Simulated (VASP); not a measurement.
# Tm: magnetic orders, part 2 of 3

Aim: compare collinear orders of Tm. The start is a cell from a database of measured crystal structures.

VASP 6.6.1, plane waves and PAW; the level of theory is named at each step.

Still holding for the runs below: The magnetic state follows from one typed start and may not be the lowest. The k-mesh is coarse for a metal.

So far, largest spin moment in the PAW sphere (μB): step 2 (magnetic order, start order fm, signs ++++) 1.23.

## 3. Magnetic order, start order AFM 1, signs ++--

This step: PBE, spin-polarised, from moments of both signs; plane waves and PAW (Tm) (VASP 6.6.1).

Input file INCAR:

```
SYSTEM = Tm
PREC = Accurate
ENCUT = 420
EDIFF = 1E-06
NELM = 150
ISMEAR = 1
SIGMA = 0.1
LREAL = .FALSE.
ALGO = Normal
GGA = PE
NBANDS = 64
ISPIN = 2
MAGMOM = 2 2 -2 -2
LASPH = .TRUE.
LMAXMIX = 6
AMIX = 0.2
BMIX = 1E-04
AMIX_MAG = 0.8
BMIX_MAG = 1E-04
LORBIT = 11
LWAVE = .FALSE.
LCHARG = .TRUE.
```

Input file POSCAR:

```
Tm
1.0
    7.0750000000      0.0000000000      0.0000000000
   -1.7687500000      3.0635648659      0.0000000000
    0.0000000000      0.0000000000      5.5546000000
Tm
4
Direct
    0.3333333334      0.3333333333      0.7500000000
    0.8333333334      0.3333333333      0.7500000000
    0.1666666666      0.6666666667      0.2500000000
    0.6666666667      0.6666666667      0.2500000000
```

Input file KPOINTS:

```
Automatic mesh
0
Gamma
6 6 3
0 0 0
```

PAW data sets: Tm (PBE family, release 64).

Started as:

```sh
> mpirun -np 1 vasp_std
```

Log:

```text
[... set-up lines as in an earlier step ...]
 entering main loop
       N       E                     dE             d eps       ncg     rms          rms(c)
DAV:   1     0.105707843773E+04    0.10571E+04   -0.18570E+04 12296   0.710E+03
DAV:   2     0.294119592553E+03   -0.76296E+03   -0.66956E+03 12872   0.147E+03
DAV:   3     0.537774955698E+02   -0.24034E+03   -0.23014E+03  9936   0.356E+02
DAV:   4     0.188607602960E+01   -0.51891E+02   -0.50064E+02 12800   0.143E+02
DAV:   5    -0.109725063638E+02   -0.12859E+02   -0.12664E+02 15784   0.728E+01    0.212E+02
DAV:   6    -0.145527821728E+02   -0.35803E+01   -0.33767E+01 16320   0.513E+01    0.406E+01
DAV:   7    -0.160122191616E+02   -0.14594E+01   -0.64109E+00 15304   0.423E+01    0.274E+01
DAV:   8    -0.205195786490E+02   -0.45074E+01   -0.34347E+01 12368   0.777E+01    0.823E+01
DAV:   9    -0.192917144145E+02    0.12279E+01   -0.25857E+00 16304   0.207E+01    0.682E+01
DAV:  10    -0.164402114236E+02    0.28515E+01   -0.34823E+00 11928   0.450E+01    0.425E+01
DAV:  11    -0.158055223453E+02    0.63469E+00   -0.16606E+00 14096   0.349E+01    0.260E+01
DAV:  12    -0.159590936335E+02   -0.15357E+00   -0.75173E-01 15824   0.113E+01    0.220E+01
DAV:  13    -0.159498081942E+02    0.92854E-02   -0.12162E-01 15472   0.142E+01    0.153E+01
DAV:  14    -0.158840859979E+02    0.65722E-01   -0.12460E-01 15672   0.155E+01    0.827E+00
DAV:  15    -0.158796678456E+02    0.44182E-02   -0.16895E-01 15968   0.972E+00    0.556E+00
DAV:  16    -0.159075769894E+02   -0.27909E-01   -0.15061E-01 16120   0.721E+00    0.500E+00
DAV:  17    -0.159144892953E+02   -0.69123E-02   -0.43148E-02 16160   0.625E+00    0.462E+00
DAV:  18    -0.159095622856E+02    0.49270E-02   -0.98643E-03 16288   0.323E+00    0.439E+00
DAV:  19    -0.159093603534E+02    0.20193E-03   -0.37799E-03 16344   0.147E+00    0.423E+00
DAV:  20    -0.159048423429E+02    0.45180E-02   -0.56906E-03 14448   0.494E+00    0.403E+00
DAV:  21    -0.158778929252E+02    0.26949E-01   -0.23341E-02 10528   0.169E+01    0.314E+00
DAV:  22    -0.158765847651E+02    0.13082E-02   -0.81912E-02 15400   0.605E+00    0.198E+00
DAV:  23    -0.158830001258E+02   -0.64154E-02   -0.15102E-02 12960   0.904E+00    0.151E+00
DAV:  24    -0.158864364441E+02   -0.34363E-02   -0.82199E-03 16024   0.195E+00    0.123E+00
DAV:  25    -0.158854842536E+02    0.95219E-03   -0.12969E-03 14776   0.218E+00    0.110E+00
DAV:  26    -0.158853113226E+02    0.17293E-03   -0.59199E-03 10384   0.672E+00    0.918E-01
DAV:  27    -0.158852008929E+02    0.11043E-03   -0.23679E-03 15880   0.239E+00    0.488E-01
DAV:  28    -0.158852774372E+02   -0.76544E-04   -0.13495E-03 16216   0.600E-01    0.394E-01
DAV:  29    -0.158853457868E+02   -0.68350E-04   -0.61525E-04 16280   0.143E-01    0.392E-01
DAV:  30    -0.158853530943E+02   -0.73075E-05   -0.50794E-05 15848   0.465E-02    0.399E-01
DAV:  31    -0.158854215611E+02   -0.68467E-04   -0.86562E-05 10880   0.109E+00    0.411E-01
DAV:  32    -0.158853900702E+02    0.31491E-04   -0.17766E-05 10416   0.306E-01    0.402E-01
DAV:  33    -0.158855102144E+02   -0.12014E-03   -0.87519E-05 11280   0.110E+00    0.410E-01
DAV:  34    -0.158854834963E+02    0.26718E-04   -0.25206E-04 12880   0.122E+00    0.457E-01
DAV:  35    -0.158854910987E+02   -0.76024E-05   -0.25174E-04 13696   0.102E+00    0.586E-01
DAV:  36    -0.158855041597E+02   -0.13061E-04   -0.92840E-05 15360   0.358E-01    0.562E-01
DAV:  37    -0.158854970272E+02    0.71326E-05   -0.23114E-05 12776   0.196E-01    0.566E-01
DAV:  38    -0.158854914555E+02    0.55717E-05   -0.30434E-05 12272   0.487E-01    0.527E-01
DAV:  39    -0.158854960937E+02   -0.46382E-05   -0.14777E-05 13744   0.972E-02    0.498E-01
DAV:  40    -0.158855001272E+02   -0.40336E-05   -0.23299E-06  7224   0.148E-01    0.481E-01
DAV:  41    -0.158855011690E+02   -0.10418E-05   -0.14831E-06  5856   0.566E-02    0.456E-01
DAV:  42    -0.158855012476E+02   -0.78599E-07   -0.20950E-06  5776   0.112E-01
   1 F= -.15885501E+02 E0= -.15893089E+02  d E =0.227618E-01  mag=     0.0000
```

Wall time 8.3 min (1 MPI rank of Intel Xeon 6975P-C (Granite Rapids), shared host); peak memory 0.42 GiB.

From OUTCAR (step 3):

```text
 Found     32 irreducible k-points:

   NELECT =      92.0000    total number of electrons

 E-fermi :   2.2539

 spin component 1
 k-point     1 :       0.0000    0.0000    0.0000
  band No.  band energies     occupation
    ...
     43       2.1209      1.03398
     44       2.1346      1.03530
     45       2.1504      1.02835
     46       2.1948      0.91569
     47       2.2160      0.79664
     48       2.3981     -0.03012
     49       2.4268     -0.01730
     50       2.5804     -0.00002
     51       3.5932     -0.00000
     52       4.4860      0.00000
    ...

 k-point     2 :       0.1667   -0.0000    0.0000
  band No.  band energies     occupation
    ...
     43       2.1232      1.03453
     44       2.1336      1.03538
     45       2.1403      1.03408
     46       2.1914      0.93091
     47       2.2156      0.79926
     48       2.3939     -0.03178
     49       2.4372     -0.01319
     50       2.7073     -0.00000
     51       3.4615     -0.00000
     52       4.5659      0.00000
    ...

 k-point     3 :       0.3333    0.0000    0.0000
  band No.  band energies     occupation
    ...
     43       2.1164      1.03264
     44       2.1294      1.03539
     45       2.1344      1.03532
     46       2.1930      0.92377
     47       2.2441      0.58243
     48       2.3793     -0.03533
     49       2.4927     -0.00188
     50       2.9761     -0.00000
     51       3.1258     -0.00000
     52       3.9608     -0.00000
    ...

 k-point     4 :       0.5000    0.0000    0.0000
  band No.  band energies     occupation
    ...
     42       2.0902      1.02136
     43       2.1328      1.03543
     44       2.1328      1.03543
     45       2.1531      1.02592
     46       2.1531      1.02592
     47       2.3410     -0.00611
     48       2.3410     -0.00611
     49       2.7315     -0.00000
     50       2.7315     -0.00000
     51       3.3638     -0.00000
    ...

  Total        1.3234249      1.5279835      3.5384846     -0.1771530      0.0000000     -0.0000000
  in kB       17.6117927     20.3340059     47.0892287     -2.3575058      0.0000000     -0.0000000
  external PRESSURE =      28.3450091 kB  Pullay stress =       0.0000000 kB

 POSITION                                       TOTAL-FORCE (eV/Angst)
 -----------------------------------------------------------------------------------
      1.76875      1.02119      4.16595         0.011326      0.006539      0.000000
      5.30625      1.02119      4.16595         0.011326      0.006539      0.000000
     -0.00000      2.04238      1.38865        -0.011326     -0.006539      0.000000
      3.53750      2.04238      1.38865        -0.011326     -0.006539      0.000000
 -----------------------------------------------------------------------------------
    total drift:                                0.000001      0.000002     -0.000001

  FREE ENERGIE OF THE ION-ELECTRON SYSTEM (eV)
  ---------------------------------------------------
  free  energy   TOTEN  =       -15.8855012476 eV

  energy  without entropy=      -15.9082630525  energy(sigma->0) =      -15.89308852

 total charge
# of ion       s       p       d       f       tot
--------------------------------------------------
    1        2.220   5.939   0.429  12.483  21.072
    2        2.220   5.939   0.429  12.483  21.072
    3        2.220   5.939   0.429  12.483  21.072
    4        2.220   5.939   0.429  12.483  21.072
--------------------------------------------------
tot          8.881  23.755   1.718  49.932  84.286

 magnetization (x)
# of ion       s       p       d       f       tot
--------------------------------------------------
    1        0.003  -0.015   0.015   1.301   1.305
    2        0.003  -0.015   0.015   1.301   1.305
    3       -0.003   0.015  -0.015  -1.301  -1.305
    4       -0.003   0.015  -0.015  -1.301  -1.305
--------------------------------------------------
tot          0.000   0.000   0.000   0.000   0.000

[... 9 parts as in an earlier step ...]

[... 4 further parts left out ...]
```

This step gave:

* electronic cycles: 42
* free energy (TOTEN): -15.89 eV
* energy at zero smearing: -15.89 eV
* Fermi energy: 2.254 eV

Spin moment in the PAW sphere by atom:

| atom | spin moment in the PAW sphere (μB) |
| --- | --- |
| Tm1 | 1.30 |
| Tm2 | 1.30 |
| Tm3 | -1.30 |
| Tm4 | -1.30 |

Spin density in the ac plane at fractional y = 0.333, with atoms of Tm within 0.2 Å of it.

Ten even steps from '_' (0.0 e/Å³) to '@' (1.8 e/Å³), each cell a mean:
```
________________________________________
________________________________________
__________::**++::____________::**++::__
__________--@@@@--____________--@@@@--__
__________::++++::____________::++++::__
________________________________________
________________________________________
________________________________________
________________________________________
________________________________________
________________________________________
________________________________________
________________________________________
________________________________________
________________________________________
```
Columns run along a (7.1 Å), rows up along c (5.6 Å). Atoms in or near the plane, at fractional coordinates: Tm at (0.33, 0.75), Tm at (0.83, 0.75).

Valence density in the ac plane at fractional y = 0.333, with atoms of Tm within 0.2 Å of it. It is the smooth field of the valence electrons, not physical close to the nuclei.

Values in e/Å³, 8 rows by 16 columns, each cell a mean:
```
 0  0  0  0  1  2  1  0  0  0  0  0  1  2  1  0
 0  0  0  1  9 16 10  2  0  0  0  1  9 16 10  2
 0  0  0  1  6 12  7  1  0  0  0  1  6 12  7  1
 0  0  0  0  0  1  0  0  0  0  0  0  0  1  0  0
 0  0  0  0  0  0  0  0  0  0  0  0  0  0  0  0
 0  0  0  0  0  0  0  0  0  0  0  0  0  0  0  0
 0  0  0  0  0  0  0  0  0  0  0  0  0  0  0  0
 0  0  0  0  0  0  0  0  0  0  0  0  0  0  0  0
```
Columns run along a (7.1 Å), rows up along c (5.6 Å). Atoms in or near the plane, at fractional coordinates: Tm at (0.33, 0.75), Tm at (0.83, 0.75).

The largest moment at the end is 1.30 μB, and the moments of the cell sum to 0.00 μB.

## 4. Magnetic order, start order AFM 2, signs +-+-

INCAR, as its differences from that of step 3:

```diff
@@ -12,3 +12,3 @@
 ISPIN = 2
-MAGMOM = 2 2 -2 -2
+MAGMOM = 2 -2 2 -2
 LASPH = .TRUE.
@@ -21,2 +21,2 @@
 LWAVE = .FALSE.
-LCHARG = .TRUE.
+LCHARG = .FALSE.
```

POSCAR is that of step 3.

KPOINTS is that of step 3.

Started as:

```sh
> mpirun -np 1 vasp_std
```

Log:

```text
[... set-up lines as in an earlier step ...]
 entering main loop
       N       E                     dE             d eps       ncg     rms          rms(c)
DAV:   1     0.105327309794E+04    0.10533E+04   -0.18641E+04 12400   0.710E+03
DAV:   2     0.292586351341E+03   -0.76069E+03   -0.66607E+03 12992   0.145E+03
DAV:   3     0.525909132935E+02   -0.24000E+03   -0.22988E+03  9832   0.346E+02
DAV:   4     0.166880851717E+01   -0.50922E+02   -0.49108E+02 12976   0.142E+02
[...]
DAV:  46    -0.158837792774E+02    0.50517E-05   -0.13973E-05 13232   0.847E-02    0.988E-01
DAV:  47    -0.158837831117E+02   -0.38343E-05   -0.34694E-06  7040   0.600E-02    0.958E-01
DAV:  48    -0.158837838547E+02   -0.74299E-06   -0.11843E-06  5992   0.418E-02
   1 F= -.15883784E+02 E0= -.15890342E+02  d E =0.196739E-01  mag=    -0.0000
```

Elapsed: 9.8 min, on 1 MPI rank; peak memory 0.41 GiB.

Parts of OUTCAR (step 4):

```text
  Total        1.2126472      1.0219278      2.5868179      0.1651678      0.0000000     -0.0000000
  in kB       16.1375927     13.5995489     34.4246970      2.1980104      0.0000000     -0.0000000
  external PRESSURE =      21.3872795 kB  Pullay stress =       0.0000000 kB

 POSITION                                       TOTAL-FORCE (eV/Angst)
 -----------------------------------------------------------------------------------
      1.76875      1.02119      4.16595        -0.018977     -0.010956      0.000000
      5.30625      1.02119      4.16595        -0.018977     -0.010956      0.000000
     -0.00000      2.04238      1.38865         0.018977      0.010956      0.000000
      3.53750      2.04238      1.38865         0.018977      0.010956      0.000000
 -----------------------------------------------------------------------------------
    total drift:                                0.000001      0.000002     -0.000001

  FREE ENERGIE OF THE ION-ELECTRON SYSTEM (eV)
  ---------------------------------------------------
  free  energy   TOTEN  =       -15.8837838547 eV

  energy  without entropy=      -15.9034577621  energy(sigma->0) =      -15.89034182

 magnetization (x)
# of ion       s       p       d       f       tot
--------------------------------------------------
    1        0.004  -0.016   0.015   1.295   1.298
    2       -0.004   0.016  -0.015  -1.295  -1.298
    3        0.004  -0.016   0.015   1.295   1.298
    4       -0.004   0.016  -0.015  -1.295  -1.298
--------------------------------------------------
tot          0.000   0.000   0.000   0.000   0.000

[... 2 parts as in an earlier step ...]

[... 1 further part left out ...]
[key lines of the parts left out:]
E-fermi :   2.2539
```

Spin moment in the PAW sphere by atom:

| atom | spin moment in the PAW sphere (μB) |
| --- | --- |
| Tm1 | 1.30 |
| Tm2 | -1.30 |
| Tm3 | 1.30 |
| Tm4 | -1.30 |

The largest moment at the end is 1.30 μB, and the moments of the cell sum to 0.00 μB.

## 5. Magnetic order, start order AFM 3, signs +--+

INCAR, as its differences from that of step 4:

```diff
@@ -12,3 +12,3 @@
 ISPIN = 2
-MAGMOM = 2 -2 2 -2
+MAGMOM = 2 -2 -2 2
 LASPH = .TRUE.
```

POSCAR is that of step 4.

KPOINTS is that of step 4.

Started as:

```sh
> mpirun -np 1 vasp_std
```

Log:

```text
[... set-up lines as in an earlier step ...]
 entering main loop
       N       E                     dE             d eps       ncg     rms          rms(c)
DAV:   1     0.105752832357E+04    0.10575E+04   -0.18481E+04 12352   0.710E+03
DAV:   2     0.293693436507E+03   -0.76383E+03   -0.67240E+03 12952   0.147E+03
DAV:   3     0.533004648603E+02   -0.24039E+03   -0.23009E+03  9752   0.351E+02
DAV:   4     0.178573872906E+01   -0.51515E+02   -0.49655E+02 13016   0.143E+02
[...]
DAV:  35    -0.158880112451E+02   -0.52078E-05   -0.12716E-05 10760   0.712E-02    0.788E-01
DAV:  36    -0.158880131916E+02   -0.19465E-05   -0.92599E-06 12432   0.265E-02    0.777E-01
DAV:  37    -0.158880140819E+02   -0.89020E-06   -0.50775E-07  5568   0.170E-02
   1 F= -.15888014E+02 E0= -.15896591E+02  d E =0.257304E-01  mag=     0.0000
```

The job ended after 7.8 min (1 MPI rank; peak memory 0.42 GiB).

OUTCAR, selected parts (step 5):

```text
  Total        1.8004680      1.5389343      3.2380943      0.2264949      0.0000000      0.0000000
  in kB       23.9601583     20.4797354     43.0917134      3.0141347      0.0000000      0.0000000
  external PRESSURE =      29.1772023 kB  Pullay stress =       0.0000000 kB

 POSITION                                       TOTAL-FORCE (eV/Angst)
 -----------------------------------------------------------------------------------
      1.76875      1.02119      4.16595        -0.010052     -0.005803     -0.000000
      5.30625      1.02119      4.16595        -0.010052     -0.005803     -0.000000
     -0.00000      2.04238      1.38865         0.010052      0.005803      0.000000
      3.53750      2.04238      1.38865         0.010052      0.005803      0.000000
 -----------------------------------------------------------------------------------
    total drift:                                0.000001      0.000002     -0.000001

  FREE ENERGIE OF THE ION-ELECTRON SYSTEM (eV)
  ---------------------------------------------------
  free  energy   TOTEN  =       -15.8880140819 eV

  energy  without entropy=      -15.9137445279  energy(sigma->0) =      -15.89659090

 magnetization (x)
# of ion       s       p       d       f       tot
--------------------------------------------------
    1        0.005  -0.015   0.018   1.299   1.308
    2       -0.005   0.015  -0.018  -1.299  -1.308
    3       -0.005   0.015  -0.018  -1.299  -1.308
    4        0.005  -0.015   0.018   1.299   1.308
--------------------------------------------------
tot          0.000   0.000   0.000  -0.000  -0.000

[... 2 parts as in an earlier step ...]

[... 1 further part left out ...]
[key lines of the parts left out:]
E-fermi :   2.2584
```

Spin moment in the PAW sphere by atom:

| atom | spin moment in the PAW sphere (μB) |
| --- | --- |
| Tm1 | 1.31 |
| Tm2 | -1.31 |
| Tm3 | -1.31 |
| Tm4 | 1.31 |

The largest moment at the end is 1.31 μB, and the moments of the cell sum to 0.00 μB.

(Part 2 of 3 ends here.)

[Lines on the potential files, build, host, timing and source positions are cut from VASP's logs without a mark.]

[Logs are printed without paths, hosts, clocks, repeated set-up lines and the standing remarks that a program may print on its own settings, such as how far it seeks lower states.]

[Hosts, paths, dates, database ids (printed as entryN), source tags and the programs' standing remarks are cut or masked in the printed files.]

[Runs that stopped without an error message from VASP are left out.]

[In band tables of VASP the shares of atoms and orbitals are scaled to a sum of 1 inside the atoms' spheres.]
